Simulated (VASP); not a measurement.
# LiF (Griceite) (Fm-3m) in VASP: a series of runs

Runs on LiF (Griceite). Level: PBEsol+D3(BJ). Tasks: single point, relaxation of cell and atoms.

All numbers are computed with VASP 6.6.1; they aren't measurements. Logs are shortened: lines on timing, memory, paths and dates and some standing lists are left out, and cuts for length are marked.

## Step 1: The crystal as given

The structure is cubic, space group Fm-3m (No. 225). The conventional cell has a = 3.954 Å, b = 3.954 Å, c = 3.954 Å, α = 90.00°, β = 90.00°, γ = 90.00°. Around Li (site symmetry m-3m) lie 6 F at 1.98 Å. F (site symmetry m-3m) has 6 Li at 1.98 Å as nearest neighbours.

## Step 2: Single point, PBEsol+D3(BJ)

INCAR

```
  PREC = Accurate
  ENCUT = 520
  EDIFF = 1E-6
  ISMEAR = 0
  SIGMA = 0.02
  LREAL = False
  LASPH = True
  NELM = 80
  ALGO = Normal
  ISIF = 2
  LWAVE = False
  LCHARG = False
  GGA = PS
  IVDW = 12
  NBANDS = 12
```

KPOINTS

```
Automatic mesh
0
Gamma
  8 8 8
```

POSCAR

```
LiF
1.0
    0.0000000000      1.9767882753      1.9767882753
    1.9767882753      0.0000000000      1.9767882753
    1.9767882753      1.9767882753      0.0000000000
Li F
1 1
Direct
    0.0000000000      0.0000000000      0.0000000000
    0.5000000000      0.5000000000      0.5000000000
```

Potentials or basis: VASP PAW PBE potentials, release 64 (Li_sv, F).

On the command line:

```sh
$ cat potpaw_PBE.64/Li_sv/POTCAR potpaw_PBE.64/F/POTCAR > POTCAR
$ mpirun -np 1 vasp_std > vasp.out
```

OUTCAR:

```text
PREC = Accurate
   ENCUT = 520
   EDIFF = 1E-6
   ISMEAR = 0
   LREAL = False
   LASPH = True
   NELM = 80
   ISIF = 2
   GGA = PS
   IVDW = 12
 IVDW          = 12

 ion  position               nearest neighbor table
   1  0.000  0.000  0.000-   2 1.98   2 1.98   2 1.98   2 1.98   2 1.98   2 1.98
   2  0.500  0.500  0.500-   1 1.98   1 1.98   1 1.98   1 1.98   1 1.98   1 1.98

  LATTYP: Found a face centered cubic cell.
 ALAT       =     3.9535765506

  Lattice vectors:

 A1 = (   0.0000000000,   1.9767882753,   1.9767882753)
 A2 = (   1.9767882753,   0.0000000000,   1.9767882753)
 A3 = (   1.9767882753,   1.9767882753,   0.0000000000)

Analysis of symmetry for initial positions (statically):
[... 33 lines left out ...]
                                     Primitive cell

  volume of cell :      15.4494

  direct lattice vectors                    reciprocal lattice vectors
     0.000000000  1.976788275  1.976788275    -0.252935535  0.252935535  0.252935535
     1.976788275  0.000000000  1.976788275     0.252935535 -0.252935535  0.252935535
     1.976788275  1.976788275  0.000000000     0.252935535  0.252935535 -0.252935535

  length of vectors
     2.795600789  2.795600789  2.795600789     0.438097198  0.438097198  0.438097198

  position of ions in fractional coordinates (direct lattice)
[... 8 lines left out ...]
----------------------------------------------------------------------------------------

 KPOINTS: Automatic mesh

Automatic generation of k-mesh.
 Grid dimensions read from file:
 generate k-points for:    8    8    8

 Generating k-lattice:

  Cartesian coordinates                     Fractional coordinates (reciprocal lattice)
    -0.031616942  0.031616942  0.031616942     0.125000000  0.000000000  0.000000000
     0.031616942 -0.031616942  0.031616942     0.000000000  0.125000000  0.000000000
     0.031616942  0.031616942 -0.031616942     0.000000000  0.000000000  0.125000000

  Length of vectors
     0.054762150  0.054762150  0.054762150

  Shift w.r.t. Gamma in fractional coordinates (k-lattice)
     0.000000000  0.000000000  0.000000000

 Subroutine IBZKPT returns following result:
 ===========================================

 Found     29 irreducible k-points:

 Following reciprocal coordinates:
            Coordinates               Weight
  0.000000  0.000000  0.000000      1.000000
  0.125000  0.000000  0.000000      8.000000
  0.250000  0.000000  0.000000      8.000000
  0.375000  0.000000  0.000000      8.000000
  0.500000  0.000000  0.000000      4.000000
  0.125000  0.125000  0.000000      6.000000
[... 16 lines left out ...]
  0.500000  0.250000  0.125000     48.000000
 -0.375000  0.250000  0.125000     24.000000
 [... further k-points ...]
   k-points           NKPTS =     29   k-points in BZ     NKDIM =     29   number of bands    NBANDS=     12
[... 32 lines left out ...]
   ISMEAR =     0;   SIGMA  =   0.02  broadening in eV -4-tet -1-fermi 0-gaus
   EFERMI_NEDOS =   21; number of points for ismear=-14 and -15
   IALGO  =     38    algorithm
   IMIX   =      4    mixing-type and parameters
     AMIX     =   0.40;   BMIX     =  1.00
     AMIX_MAG =   1.60;   BMIX_MAG =  1.00
  volume/ion in A,a.u.               =       7.72        52.13
  Fermi-wavevector in a.u.,A,eV,Ry     =   1.416135  2.676107 27.285648  2.005439
  Thomas-Fermi vector in A             =   2.537501
   LORBIT       =      0    0 simple, 1 ext, 2 COOP (PROOUT), +10 PAW based schemes
   GGA     = PS    functional components
   LHFCALC =     F    Hartree Fock is set to
   AEXX    =    0.0000 exact exchange contribution
   IVDW    =    12    specifies the selected vdW correction
   LEPSILON=     F    determine dielectric tensor
   LRPA    =     F    only Hartree local field effects (RPA)
 non-spin polarized calculation
 Gauss-broadening in eV      SIGMA  =   0.02
  energy-cutoff  :      520.00
  volume of cell :       15.45
 maximum number of plane-waves:       444
 NGX is ok and might be reduce to    24
   NGX = 11   NGY = 11   NGZ = 11

 number of electron      10.0000002 magnetization

 Free energy of the ion-electron system (eV)
  ---------------------------------------------------
  ext. energy  EPLUGINS =         0.00000000
  ---------------------------------------------------
  free energy    TOTEN  =        -9.84451953 eV

  energy without entropy =       -9.84451953  energy(sigma->0) =       -9.84451953

 E-fermi :  -0.5409     XC(G=0): -10.4861

 val. band max:       -0.7588820349   @ k =   0.0000   0.0000   0.0000
 cond. band min:       8.6692105620   @ k =   0.0000   0.0000   0.0000
 fundamental gap:      9.4280925969
 Fermi energy:        -0.5408809358

 k-point     1 :       0.0000    0.0000    0.0000
  band No.  band energies     occupation
      1     -40.8549      2.00000
      2     -20.7819      2.00000
      3      -0.7589      2.00000
      4      -0.7589      2.00000
      5      -0.7589      2.00000
      6       8.6692      0.00000
      7      23.7871      0.00000
      8      23.7871      0.00000
      9      23.7872      0.00000
     10      23.8992      0.00000
     11      23.8992      0.00000
     12      23.8992      0.00000
[... 331 lines left out ...]
 k-point    24 :      -0.3750    0.2500    0.1250
  band No.  band energies     occupation
      1     -40.7628      2.00000
      2     -20.1606      2.00000
      3      -3.3035      2.00000
      4      -2.1200      2.00000
      5      -1.2879      2.00000
      6      11.9313      0.00000
      7      15.2836      0.00000
      8      18.5470      0.00000
      9      18.9375      0.00000
     10      27.4573      0.00000
     11      28.5940      0.00000
     12      34.3530      0.00000

 [... further k-points ...]

------------------------ aborting loop because EDIFF is reached ----------------------------------------

 Edisp (eV)   -0.30577

 E8    (eV) :    -0.1809

  FORCE on cell =-STRESS in cart. coord.  units (eV):
  Direction    XX          YY          ZZ          XY          YZ          ZX
  --------------------------------------------------------------------------------------
  -------------------------------------------------------------------------------------
  Total      -0.01767    -0.01767    -0.01767     0.00000    -0.00000    -0.00000
  in kB      -1.83254    -1.83254    -1.83254     0.00000    -0.00000    -0.00000
  external pressure =       -1.83 kB  Pullay stress =        0.00 kB

 VOLUME and BASIS-vectors are now :
 -----------------------------------------------------------------------------
  energy-cutoff  :      520.00
  volume of cell :       15.45
      direct lattice vectors                 reciprocal lattice vectors
     0.000000000  1.976788275  1.976788275    -0.252935535  0.252935535  0.252935535
     1.976788275  0.000000000  1.976788275     0.252935535 -0.252935535  0.252935535
     1.976788275  1.976788275  0.000000000     0.252935535  0.252935535 -0.252935535

 POSITION                                       TOTAL-FORCE (eV/Angst)
 -----------------------------------------------------------------------------------
      0.00000      0.00000      0.00000        -0.000000     -0.000000      0.000000
      1.97679      1.97679      1.97679         0.000000      0.000000     -0.000000
 -----------------------------------------------------------------------------------
    total drift:                               -0.000000     -0.000000      0.000000

  FREE ENERGIE OF THE ION-ELECTRON SYSTEM (eV)
  ---------------------------------------------------
  free  energy   TOTEN  =       -10.1502890359 eV

  energy  without entropy=      -10.1502890359  energy(sigma->0) =      -10.15028904
```

Run time: 5.1 s. Hardware: 1 thread of AMD EPYC 9R14 (Zen 4), shared host; peak memory 0.11 GiB.

What came out:

| Property | Result |
| --- | --- |
| Free energy | -10.1503 eV |
| Band gap on the k mesh | 9.43 eV, direct |
| Dispersion energy per atom | -0.153 eV |

Caveat: the cutoff is under 1.25 times the usual one of these potentials, so pressure, stress and relaxed cells hold a basis-set (Pulay) error; the PAW data sets were made with another functional, which shifts forces and pressure a little.

## Step 3: Relaxation of cell and atoms, PBEsol+D3(BJ)

This run uses another cell than the first one, of 8.17 Å³/atom, 1.058 times its volume.

INCAR

```
SYSTEM = LiF
  ALGO = Normal
  EDIFF = 1E-6
  EDIFFG = -0.005
  ENCUT = 600
  GGA = PS
  IBRION = 2
  ISIF = 3
  ISMEAR = 0
  IVDW = 12
  LASPH = .True.
  LCHARG = .False.
  LREAL = .False.
  LWAVE = .False.
  NELM = 80
  NSW = 80
  PREC = Accurate
  SIGMA = 0.02
```

KPOINTS

```
k-points
0
Gamma
  8 8 8
  0 0 0
```

POSCAR

```
LiF
1.0
    0.0000000000      2.0140000000      2.0140000000
    2.0140000000      0.0000000000      2.0140000000
    2.0140000000      2.0140000000      0.0000000000
Li F
1 1
Direct
    0.0000000000      0.0000000000      0.0000000000
    0.5000000000      0.5000000000      0.5000000000
```

Potentials or basis: VASP PAW PBE potentials, release 64 (Li_sv, F).

On the command line:

```sh
$ cat potpaw_PBE.64/Li_sv/POTCAR potpaw_PBE.64/F/POTCAR > POTCAR
$ mpirun -np 1 vasp_std > vasp.out
```

OUTCAR:

```text
SYSTEM = LiF
   EDIFF = 1E-6
   EDIFFG = -0.005
   ENCUT = 600
   GGA = PS
   IBRION = 2
   ISIF = 3
   ISMEAR = 0
   IVDW = 12
   LASPH = .True.
   LREAL = .False.
   NELM = 80
   NSW = 80
   PREC = Accurate
 IVDW          = 12

 ion  position               nearest neighbor table
   1  0.000  0.000  0.000-   2 2.01   2 2.01   2 2.01   2 2.01   2 2.01   2 2.01
   2  0.500  0.500  0.500-   1 2.01   1 2.01   1 2.01   1 2.01   1 2.01   1 2.01

  LATTYP: Found a face centered cubic cell.
 ALAT       =     4.0280000000

  Lattice vectors:

 A1 = (   0.0000000000,   2.0140000000,   2.0140000000)
 A2 = (   2.0140000000,   0.0000000000,   2.0140000000)
 A3 = (   2.0140000000,   2.0140000000,   0.0000000000)

Analysis of symmetry for initial positions (statically):
[... 33 lines left out ...]
                                     Primitive cell

  volume of cell :      16.3384

  direct lattice vectors                    reciprocal lattice vectors
     0.000000000  2.014000000  2.014000000    -0.248262165  0.248262165  0.248262165
[... 262 lines left out ...]
  ext. energy  EPLUGINS =         0.00000000
  ---------------------------------------------------
  free energy    TOTEN  =        -9.85064975 eV

  energy without entropy =       -9.85064975  energy(sigma->0) =       -9.85064975

 E-fermi :  -0.5377     XC(G=0): -10.5245

 val. band max:       -0.7139466598   @ k =   0.0000   0.0000   0.0000
 cond. band min:       8.7849989098   @ k =   0.0000   0.0000   0.0000
 fundamental gap:      9.4989455696
 Fermi energy:        -0.5376830137

 k-point     1 :       0.0000    0.0000    0.0000
  band No.  band energies     occupation
      1     -40.7900      2.00000
      2     -20.7589      2.00000
      3      -0.7139      2.00000
      4      -0.7139      2.00000
      5      -0.7139      2.00000
      6       8.7850      0.00000
      7      23.9330      0.00000
      8      23.9330      0.00000
      9      23.9330      0.00000
[... 265 lines left out ...]
 k-point    24 :      -0.3750    0.2500    0.1250
  band No.  band energies     occupation
      1     -40.6948      2.00000
      2     -20.1291      2.00000
      3      -3.2839      2.00000
      4      -2.0904      2.00000
      5      -1.2491      2.00000
      6      12.0304      0.00000
      7      15.3981      0.00000
      8      18.6643      0.00000
      9      19.0703      0.00000

 [... further k-points ...]

------------------------ aborting loop because EDIFF is reached ----------------------------------------

 Edisp (eV)   -0.30814

 E8    (eV) :    -0.1823
[... 25 lines left out ...]
  FREE ENERGIE OF THE ION-ELECTRON SYSTEM (eV)
  ---------------------------------------------------
  free  energy   TOTEN  =       -10.1587939001 eV

  energy  without entropy=      -10.1587939001  energy(sigma->0) =      -10.15879390

 reached required accuracy - stopping structural energy minimisation
```

CONTCAR:

```text
LiF
   1.00000000000000
     0.0000000000000000    1.9717791321237170    1.9717791321237170
     1.9717791321237170    0.0000000000000000    1.9717791321237170
     1.9717791321237170    1.9717791321237170   -0.0000000000000000
  Li              F
     1     1
Direct
     0.0000000000000000    0.0000000000000000    1.0000000000000000
     0.5000000000000000    0.5000000000000000    0.5000000000000000

  0.00000000E+00  0.00000000E+00  0.00000000E+00
  0.00000000E+00  0.00000000E+00  0.00000000E+00
```

It took 11 s on 1 thread of AMD EPYC 9R14 (Zen 4), shared host; peak memory 0.11 GiB.

Results:

```
Free energy                            : -10.1588 eV
Relaxed volume                         : 7.67 Å³/atom
Relaxed cell                           : a = 2.789 Å, b = 2.789 Å, c = 2.789 Å, α = 60.00°, β = 60.00°, γ = 60.00°
Space group after relaxing (to 0.05 Å) : Fm-3m (No. 225)
Energy gained by relaxing              : 7.4 meV/atom
Ionic steps                            : 4
Pressure after relaxing                : 0.0 GPa
Band gap on the k mesh                 : 9.50 eV, direct
Dispersion energy per atom             : -0.154 eV
```

The path:
```csv
step,energy change (eV),largest force (eV/Å),pressure (GPa),volume (Å³)
1,0.0000,0.0000,-4.45,16.34
2,-0.0114,0.0000,-2.29,15.81
3,-0.0148,0.0000,-0.38,15.41
4,-0.0149,0.0000,-0.01,15.33
```

Final structure:
```
CELL_PARAMETERS angstrom
0.00000 1.97178 1.97178
1.97178 0.00000 1.97178
1.97178 1.97178 0.00000
ATOMIC_POSITIONS crystal
Li 0.00000 0.00000 0.00000
F 0.50000 0.50000 0.50000
```

Levels at points of the mesh, in eV from the valence-band top:
```csv
k point,band 1,band 2,band 3,band 4,band 5,band 6,band 7,band 8,band 9
"(0.00, 0.00, 0.00)",-40.08,-20.05,0.00,0.00,0.00,9.50,24.65,24.65,24.65
"(0.50, 0.00, 0.00)",-39.99,-19.56,-2.76,-0.26,-0.26,10.90,17.31,19.24,19.24
"(0.50, 0.50, 0.00)",-39.97,-19.23,-3.35,-1.11,-1.11,15.23,16.49,18.11,20.83
```

Caveat: the cutoff is under 1.25 times the usual one of these potentials, so pressure, stress and relaxed cells hold a basis-set (Pulay) error; the PAW data sets were made with another functional, which shifts forces and pressure a little. PBEsol gaps usually lie below the measured ones, often by a third to a half.
